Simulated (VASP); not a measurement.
# SrMn2As2 (P-3m1) in VASP: single point with PBEsol

Aim: the single point of SrMn2As2 with PBEsol.

Program: VASP 6.6.1. These are calculated values, not measurements. Logs are shortened: lines on timing, memory, paths and dates and some standing lists are left out, and cuts for length are marked.

## Step 1: The cell of the first run

It takes space group P-3m1 (No. 164, trigonal). Conventional cell: a = 4.076 Å, b = 4.076 Å, c = 7.351 Å, α = 90.00°, β = 90.00°, γ = 120.00°. Sr (site symmetry -3m) has 6 As at 3.14 Å and 6 Mn at 3.70 Å and 6 Sr at 4.08 Å within 4.1 Å. Mn (site symmetry 3m) has 4 As at 2.43 to 2.48 Å and 3 Mn at 2.88 Å within 3.2 Å. Within 3.2 Å of As (site symmetry 3m) lie 4 Mn at 2.43 to 2.48 Å and 3 Sr at 3.14 Å.

## Step 2: Single point, PBEsol, collinear spin, ferromagnetic start

Contents of INCAR:

```
PREC = Accurate ; ENCUT = 520
EDIFF = 1E-6 ; ISMEAR = -1
SIGMA = 0.1 ; LREAL = False
LASPH = True ; NELM = 150
ALGO = Normal ; ISIF = 2
LWAVE = False ; LCHARG = False
ISPIN = 2 ; MAGMOM = 0 0 3.5 3.5 3.5 3.5 0 0 0 0
LORBIT = 11 ; LMAXMIX = 4
GGA = PS ; NBANDS = 61
KPAR = 4
```

Contents of KPOINTS:

```
Automatic mesh
0
Gamma
  7 5 4
```

Contents of POSCAR:

```
SrMn2As2
1.0
    4.0763099880      0.0000000000      0.0000000000
    0.0000000000      7.0603760060      0.0000000000
    0.0000000000      0.0000000000      7.3514670000
Sr Mn As
2 4 4
Direct
    0.0000000000      0.0000000000      0.0000000000
    0.5000000000      0.5000000000      0.0000000000
    0.5000000010      0.1666666660      0.3876830000
    0.0000000000      0.6666666670      0.3876830000
    0.0000000000      0.3333333340      0.6123170000
    0.5000000000      0.8333333330      0.6123170000
    0.5000000010      0.1666666660      0.7179570000
    0.0000000000      0.6666666670      0.7179570000
    0.0000000000      0.3333333340      0.2820430000
    0.5000000000      0.8333333330      0.2820430000
```

Potentials or basis: VASP PAW PBE potentials, release 64 (Sr_sv, Mn_pv, As).

Launch:

```bash
cat potpaw_PBE.64/Sr_sv/POTCAR potpaw_PBE.64/Mn_pv/POTCAR potpaw_PBE.64/As/POTCAR > POTCAR
mpirun -np 4 vasp_std > vasp.out
```

OUTCAR:

```text
PREC = Accurate
   ENCUT = 520
   EDIFF = 1E-6
   ISMEAR = -1
   LREAL = False
   LASPH = True
   NELM = 150
   ISIF = 2
   ISPIN = 2
   LORBIT = 11
   GGA = PS

 ion  position               nearest neighbor table
   1  0.000  0.000  0.000-   7 3.14   8 3.14   7 3.14  10 3.14  10 3.14   9 3.14   3 3.70   4 3.70
                             3 3.70   6 3.70   6 3.70   5 3.70   2 4.08   2 4.08   2 4.08   2 4.08
   2  0.500  0.500  0.000-  10 3.14   9 3.14   9 3.14   8 3.14   8 3.14   7 3.14   6 3.70   5 3.70
                             5 3.70   4 3.70   4 3.70   3 3.70   1 4.08   1 4.08   1 4.08   1 4.08
   3  0.500  0.167  0.388-   7 2.43  10 2.48   9 2.48   9 2.48   6 2.88   5 2.88   5 2.88   1 3.70
                             1 3.70   2 3.70
   4  0.000  0.667  0.388-   8 2.43   9 2.48  10 2.48  10 2.48   5 2.88   6 2.88   6 2.88   1 3.70
                             2 3.70   2 3.70
   5  0.000  0.333  0.612-   9 2.43   8 2.48   7 2.48   7 2.48   4 2.88   3 2.88   3 2.88   2 3.70
                             2 3.70   1 3.70
   6  0.500  0.833  0.612-  10 2.43   7 2.48   8 2.48   8 2.48   3 2.88   4 2.88   4 2.88   2 3.70
                             1 3.70   1 3.70
   7  0.500  0.167  0.718-   3 2.43   6 2.48   5 2.48   5 2.48   1 3.14   1 3.14   2 3.14
   8  0.000  0.667  0.718-   4 2.43   5 2.48   6 2.48   6 2.48   1 3.14   2 3.14   2 3.14
   9  0.000  0.333  0.282-   5 2.43   4 2.48   3 2.48   3 2.48   2 3.14   2 3.14   1 3.14
  10  0.500  0.833  0.282-   6 2.43   3 2.48   4 2.48   4 2.48   2 3.14   1 3.14   1 3.14

  LATTYP: Found a simple orthorhombic cell.
 ALAT       =     4.0763099880
 B/A-ratio  =     1.7320508074
 C/A-ratio  =     1.8034612239

  Lattice vectors:

 A1 = (   4.0763099880,   0.0000000000,   0.0000000000)
 A2 = (   0.0000000000,   7.0603760060,   0.0000000000)
 A3 = (   0.0000000000,   0.0000000000,   7.3514670000)

Analysis of symmetry for initial positions (statically):
=====================================================================
 Subroutine PRICEL returns following result:

  LATTYP: Found a hexagonal cell.
 ALAT       =     4.0763099880
 C/A-ratio  =     1.8034612239
[... 12 lines left out ...]
 Subroutine GETGRP returns: Found  4 space group operations
 (whereof  4 operations were pure point group operations)
 out of a pool of  8 trial point group operations.

The static configuration has the point symmetry C_2h.

Analysis of symmetry for dynamics (positions and initial velocities):
=====================================================================
 Subroutine PRICEL returns following result:

  LATTYP: Found a hexagonal cell.
 ALAT       =     4.0763099880
 C/A-ratio  =     1.8034612239
[... 12 lines left out ...]
 Subroutine GETGRP returns: Found  4 space group operations
 (whereof  4 operations were pure point group operations)
 out of a pool of  8 trial point group operations.

The dynamic configuration has the point symmetry C_2h.

Analysis of structural, dynamic, and magnetic symmetry:
=====================================================================
 Subroutine PRICEL returns following result:

  LATTYP: Found a hexagonal cell.
 ALAT       =     4.0763099880
 C/A-ratio  =     1.8034612239
[... 12 lines left out ...]
 Subroutine GETGRP returns: Found  4 space group operations
 (whereof  4 operations were pure point group operations)
 out of a pool of  8 trial point group operations.

The overall configuration has the point symmetry C_2h.

 Subroutine INISYM returns: Found  4 space group operations
 (whereof  4 operations are pure point group operations),
 and found     2 'primitive' translations

----------------------------------------------------------------------------------------

                                     Primitive cell

  volume of cell :     105.7886

  direct lattice vectors                    reciprocal lattice vectors
    -4.076309988  0.000000000  0.000000000    -0.245319910 -0.141635516  0.000000000
     2.038154994 -3.530188003  0.000000000    -0.000000000 -0.283271032  0.000000000
     0.000000000  0.000000000  7.351467000     0.000000000  0.000000000  0.136027272

  length of vectors
     4.076309988  4.076309988  7.351467000     0.283271032  0.283271032  0.136027272

  position of ions in fractional coordinates (direct lattice)
     0.000000000  0.000000000  0.000000000
     0.333333333  0.666666666  0.387683000
     0.666666666  0.333333332  0.612317000
     0.333333333  0.666666666  0.717957000
     0.666666666  0.333333332  0.282043000

  ion indices of the primitive-cell ions
   primitive index   ion index
                 1           1
                 2           4
                 3           5
                 4           8
                 5           9

----------------------------------------------------------------------------------------

 KPOINTS: Automatic mesh

Automatic generation of k-mesh.
 Grid dimensions read from file:
 generate k-points for:    7    5    4

 Generating k-lattice:

  Cartesian coordinates                     Fractional coordinates (reciprocal lattice)
     0.035045701  0.000000000  0.000000000     0.142857143  0.000000000  0.000000000
     0.000000000  0.028327103  0.000000000     0.000000000  0.200000000  0.000000000
     0.000000000  0.000000000  0.034006818     0.000000000  0.000000000  0.250000000

  Length of vectors
     0.035045701  0.028327103  0.034006818

  Shift w.r.t. Gamma in fractional coordinates (k-lattice)
     0.000000000  0.000000000  0.000000000

 Subroutine IBZKPT returns following result:
 ===========================================

 Found     44 irreducible k-points:

 Following reciprocal coordinates:
            Coordinates               Weight
  0.000000  0.000000  0.000000      1.000000
  0.142857  0.000000  0.000000      2.000000
  0.285714  0.000000  0.000000      2.000000
  0.428571  0.000000  0.000000      2.000000
  0.000000  0.200000  0.000000      2.000000
  0.142857  0.200000  0.000000      4.000000
[... 16 lines left out ...]
  0.428571  0.200000  0.250000      4.000000
 -0.428571  0.200000 -0.250000      4.000000
 [... further k-points ...]
   k-points           NKPTS =     44   k-points in BZ     NKDIM =     44   number of bands    NBANDS=     61
   number of dos      NEDOS =    301   number of ions     NIONS =     10
   total plane-waves  NPLWV =  90720
   dimension x,y,z NGX =    30 NGY =   54 NGZ =   56
   dimension x,y,z NGXF=    60 NGYF=  108 NGZF=  112
   ions per type =               2   4   4
   NGX,Y,Z   is equivalent  to a cutoff of  12.24, 12.72, 12.66 a.u.
   NGXF,Y,Z  is equivalent  to a cutoff of  24.47, 25.43, 25.33 a.u.
 SYSTEM =  unknown system
   PREC   = accura    normal or accurate (medium, high low for compatibility)
   ISTART =      0    job   : 0-new  1-cont  2-samecut
   ICHARG =      2    charge: 1-file 2-atom 10-const
   ISPIN  =      2    spin polarized calculation?
   LNONCOLLINEAR =      F non collinear calculations
   LSORBIT =      F    spin-orbit coupling
   LASPH  =      T    aspherical Exc in radial PAW
   ENCUT  =  520.0 eV  38.22 Ry    6.18 a.u.   7.58 13.13 13.67*2*pi/ulx,y,z
   NELM   =    150;   NELMIN=  2; NELMDL= -5     # of ELM steps
   EDIFF  = 0.1E-05   stopping-criterion for ELM
   LREAL  =      F    real-space projection
   EDIFFG = 0.1E-04   stopping-criterion for IOM
   NSW    =      0    number of steps for IOM
   IBRION =     -1    ionic relax: 0-MD 1-quasi-New 2-CG
   NFREE  =      0    steps in history (QN), initial steepest desc. (CG)
   ISIF   =      2    stress and relaxation
   ISYM   =      2    0-nonsym 1-usesym 2-fastsym
   POTIM  = 0.5000    time-step for ionic-motion
   TEBEG  =    0.0;   TEEND  =   0.0 temperature during run
   PSTRESS=    0.0 pullay stress
   NELECT =      92.0000    total number of electrons
   NUPDOWN=      -1.0000    fix difference up-down
   EMIN   =  10.00;   EMAX   =-10.00  energy-range for DOS
   EFERMI =   0.00;   METHOD = LEGACY
   ISMEAR =    -1;   SIGMA  =   0.10  broadening in eV -4-tet -1-fermi 0-gaus
   EFERMI_NEDOS =   21; number of points for ismear=-14 and -15
   IALGO  =     38    algorithm
   IMIX   =      4    mixing-type and parameters
     AMIX     =   0.40;   BMIX     =  1.00
     AMIX_MAG =   1.60;   BMIX_MAG =  1.00
  volume/ion in A,a.u.               =      21.16       142.78
  Fermi-wavevector in a.u.,A,eV,Ry     =   1.240265  2.343761 20.929255  1.538257
  Thomas-Fermi vector in A             =   2.374713
   LORBIT       =     11    0 simple, 1 ext, 2 COOP (PROOUT), +10 PAW based schemes
   GGA     = PS    functional components
   LHFCALC =     F    Hartree Fock is set to
   AEXX    =    0.0000 exact exchange contribution
   IVDW    =     0    specifies the selected vdW correction
   LEPSILON=     F    determine dielectric tensor
   LRPA    =     F    only Hartree local field effects (RPA)
 spin polarized calculation
  energy-cutoff  :      520.00
  volume of cell :      211.58
 maximum number of plane-waves:      5751
   NGX = 15   NGY = 27   NGZ = 27

 number of electron      92.0000025 magnetization       9.3617069

 number of electron      92.0000025 magnetization      11.5500825

 Free energy of the ion-electron system (eV)
  ---------------------------------------------------
  ext. energy  EPLUGINS =         0.00000000
  ---------------------------------------------------
  free energy    TOTEN  =       -67.02530420 eV

  energy without entropy =      -66.71729630  energy(sigma->0) =      -66.87130025

 E-fermi :   4.8221     XC(G=0): -10.3061

 val. band max:        4.8029043059   @ k =   0.0000   0.4000   0.2500
 cond. band min:       4.8229047564   @ k =   0.1429   0.0000   0.5000
 fundamental gap:      0.0200004505
 Fermi energy:         4.8221466658

 spin component 1

 k-point     1 :       0.0000    0.0000    0.0000
  band No.  band energies     occupation
      1     -44.3464      1.00000
      2     -44.3420      1.00000
      3     -44.3419      1.00000
      4     -44.3393      1.00000
      5     -44.3202      1.00000
      6     -44.3060      1.00000
[... 1453 lines left out ...]
     57       7.0902      0.00000
     58       7.5680      0.00000

 [... further k-points ...]

 spin component 2

 k-point     1 :       0.0000    0.0000    0.0000
  band No.  band energies     occupation
      1     -41.4309      1.00000
      2     -41.4230      1.00000
      3     -41.4114      1.00000
      4     -41.3931      1.00000
      5     -41.3038      1.00000
      6     -41.2986      1.00000
[... 1453 lines left out ...]
     57       7.9388      0.00000
     58       8.3753      0.00000

 [... further k-points ...]

 [bands above 58 left out]

------------------------ aborting loop because EDIFF is reached ----------------------------------------

  FORCE on cell =-STRESS in cart. coord.  units (eV):
  Direction    XX          YY          ZZ          XY          YZ          ZX
  --------------------------------------------------------------------------------------
  -------------------------------------------------------------------------------------
  Total       -5.0270855     -5.0085259     -5.1990896      0.0000000     -0.0063885      0.0000000
  in kB      -38.0678024    -37.9272596    -39.3703106      0.0000000     -0.0483774      0.0000000
  external PRESSURE =     -38.4551242 kB  Pullay stress =       0.0000000 kB

 VOLUME and BASIS-vectors are now :
 -----------------------------------------------------------------------------
  energy-cutoff  :      520.00
  volume of cell :      211.58
      direct lattice vectors                 reciprocal lattice vectors
     4.076309988  0.000000000  0.000000000     0.245319910  0.000000000  0.000000000
     0.000000000  7.060376006  0.000000000     0.000000000  0.141635516  0.000000000
     0.000000000  0.000000000  7.351467000     0.000000000  0.000000000  0.136027272

 POSITION                                       TOTAL-FORCE (eV/Angst)
 -----------------------------------------------------------------------------------
      0.00000      0.00000      0.00000        -0.000000      0.000000      0.000000
      2.03815      3.53019      0.00000        -0.000000      0.000000      0.000000
      2.03815      1.17673      2.85004         0.000000     -0.001038      0.125374
      0.00000      4.70692      2.85004         0.000000     -0.001038      0.125374
      0.00000      2.35346      4.50143        -0.000000      0.001038     -0.125374
      2.03815      5.88365      4.50143        -0.000000      0.001038     -0.125374
      2.03815      1.17673      5.27804        -0.000000     -0.000667     -0.250185
      0.00000      4.70692      5.27804        -0.000000     -0.000667     -0.250185
      0.00000      2.35346      2.07343        -0.000000      0.000667      0.250185
      2.03815      5.88365      2.07343        -0.000000      0.000667      0.250185
 -----------------------------------------------------------------------------------
    total drift:                               -0.000004      0.000000      0.000000

  FREE ENERGIE OF THE ION-ELECTRON SYSTEM (eV)
  ---------------------------------------------------
  free  energy   TOTEN  =       -67.0253042029 eV

  energy  without entropy=      -66.7172963043  energy(sigma->0) =      -66.87130025

 total charge

# of ion       s       p       d       tot
------------------------------------------
    1        2.012   5.748   0.256   8.017
    2        2.012   5.748   0.256   8.017
    3        0.291   6.247   5.082  11.619
    4        0.291   6.247   5.082  11.619
    5        0.291   6.247   5.082  11.619
    6        0.291   6.247   5.082  11.619
    7        1.205   1.599   0.048   2.852
    8        1.205   1.599   0.048   2.852
    9        1.205   1.599   0.048   2.852
   10        1.205   1.599   0.048   2.852
--------------------------------------------------
tot         10.010  42.880  21.031  73.920

 magnetization (x)

# of ion       s       p       d       tot
------------------------------------------
    1       -0.001  -0.002   0.010   0.007
    2       -0.001  -0.002   0.010   0.007
    3        0.027   0.027   2.779   2.833
    4        0.027   0.027   2.779   2.833
    5        0.027   0.027   2.779   2.833
    6        0.027   0.027   2.779   2.833
    7       -0.003  -0.110   0.011  -0.102
    8       -0.003  -0.110   0.011  -0.102
    9       -0.003  -0.110   0.011  -0.102
   10       -0.003  -0.110   0.011  -0.102
--------------------------------------------------
tot          0.097  -0.339  11.179  10.938
```

It took 4.9 min on 4 MPI ranks of Intel Xeon Platinum 8488C (Sapphire Rapids), shared host; peak memory 0.93 GiB.

What came out:

```
Free energy                                           : -67.0253 eV
Pressure                                              : -3.8 GPa
Largest force                                         : 0.250 eV/Å
Net moment                                            : 11.55 μB per cell
Site moments                                          : Sr +0.01; Mn +2.83; As -0.10 μB
Valence electrons inside the program's atomic spheres : Sr 8.02; Mn 11.62; As 2.85
```

Forces in eV/Å, atoms in the order of the input:
```
Sr   0.000  0.000  0.000
Sr   0.000  0.000  0.000
Mn   0.000 -0.001  0.125
Mn   0.000 -0.001  0.125
Mn   0.000  0.001 -0.125
Mn   0.000  0.001 -0.125
As   0.000 -0.001 -0.250
As   0.000 -0.001 -0.250
As   0.000  0.001  0.250
As   0.000  0.001  0.250
```

Stress tensor (GPa, compression positive):
```
-3.81  0.00  0.00
 0.00 -3.79  0.00
 0.00  0.00 -3.94
```

Levels at points of the mesh, in eV from the Fermi level:
Spin up:
| k point | band 47 | band 48 | band 49 | band 50 | band 51 | band 52 | band 53 | band 54 | band 55 | band 56 |
| --- | --- | --- | --- | --- | --- | --- | --- | --- | --- | --- |
| (0.00, 0.00, 0.00) | -1.19 | -1.02 | -0.94 | -0.52 | 0.75 | 0.75 | 0.87 | 1.30 | 1.67 | 2.06 |
| (0.00, 0.00, 0.50) | -1.25 | -1.19 | -0.91 | -0.10 | 0.44 | 1.08 | 1.08 | 1.28 | 1.33 | 1.33 |
Spin down:
```
           k point  band 38  band 39  band 40  band 41  band 42  band 43
(0.00, 0.00, 0.00)    -0.27    -0.13    -0.13     0.08     0.68     0.71
(0.00, 0.00, 0.50)    -0.27    -0.08     0.02     0.02     0.37     0.97
```

Caveat: the cell stands under tension; the PAW data sets were made with another functional, which shifts forces and pressure a little; the run started ferromagnetic, and an antiferromagnetic order may lie lower in energy.
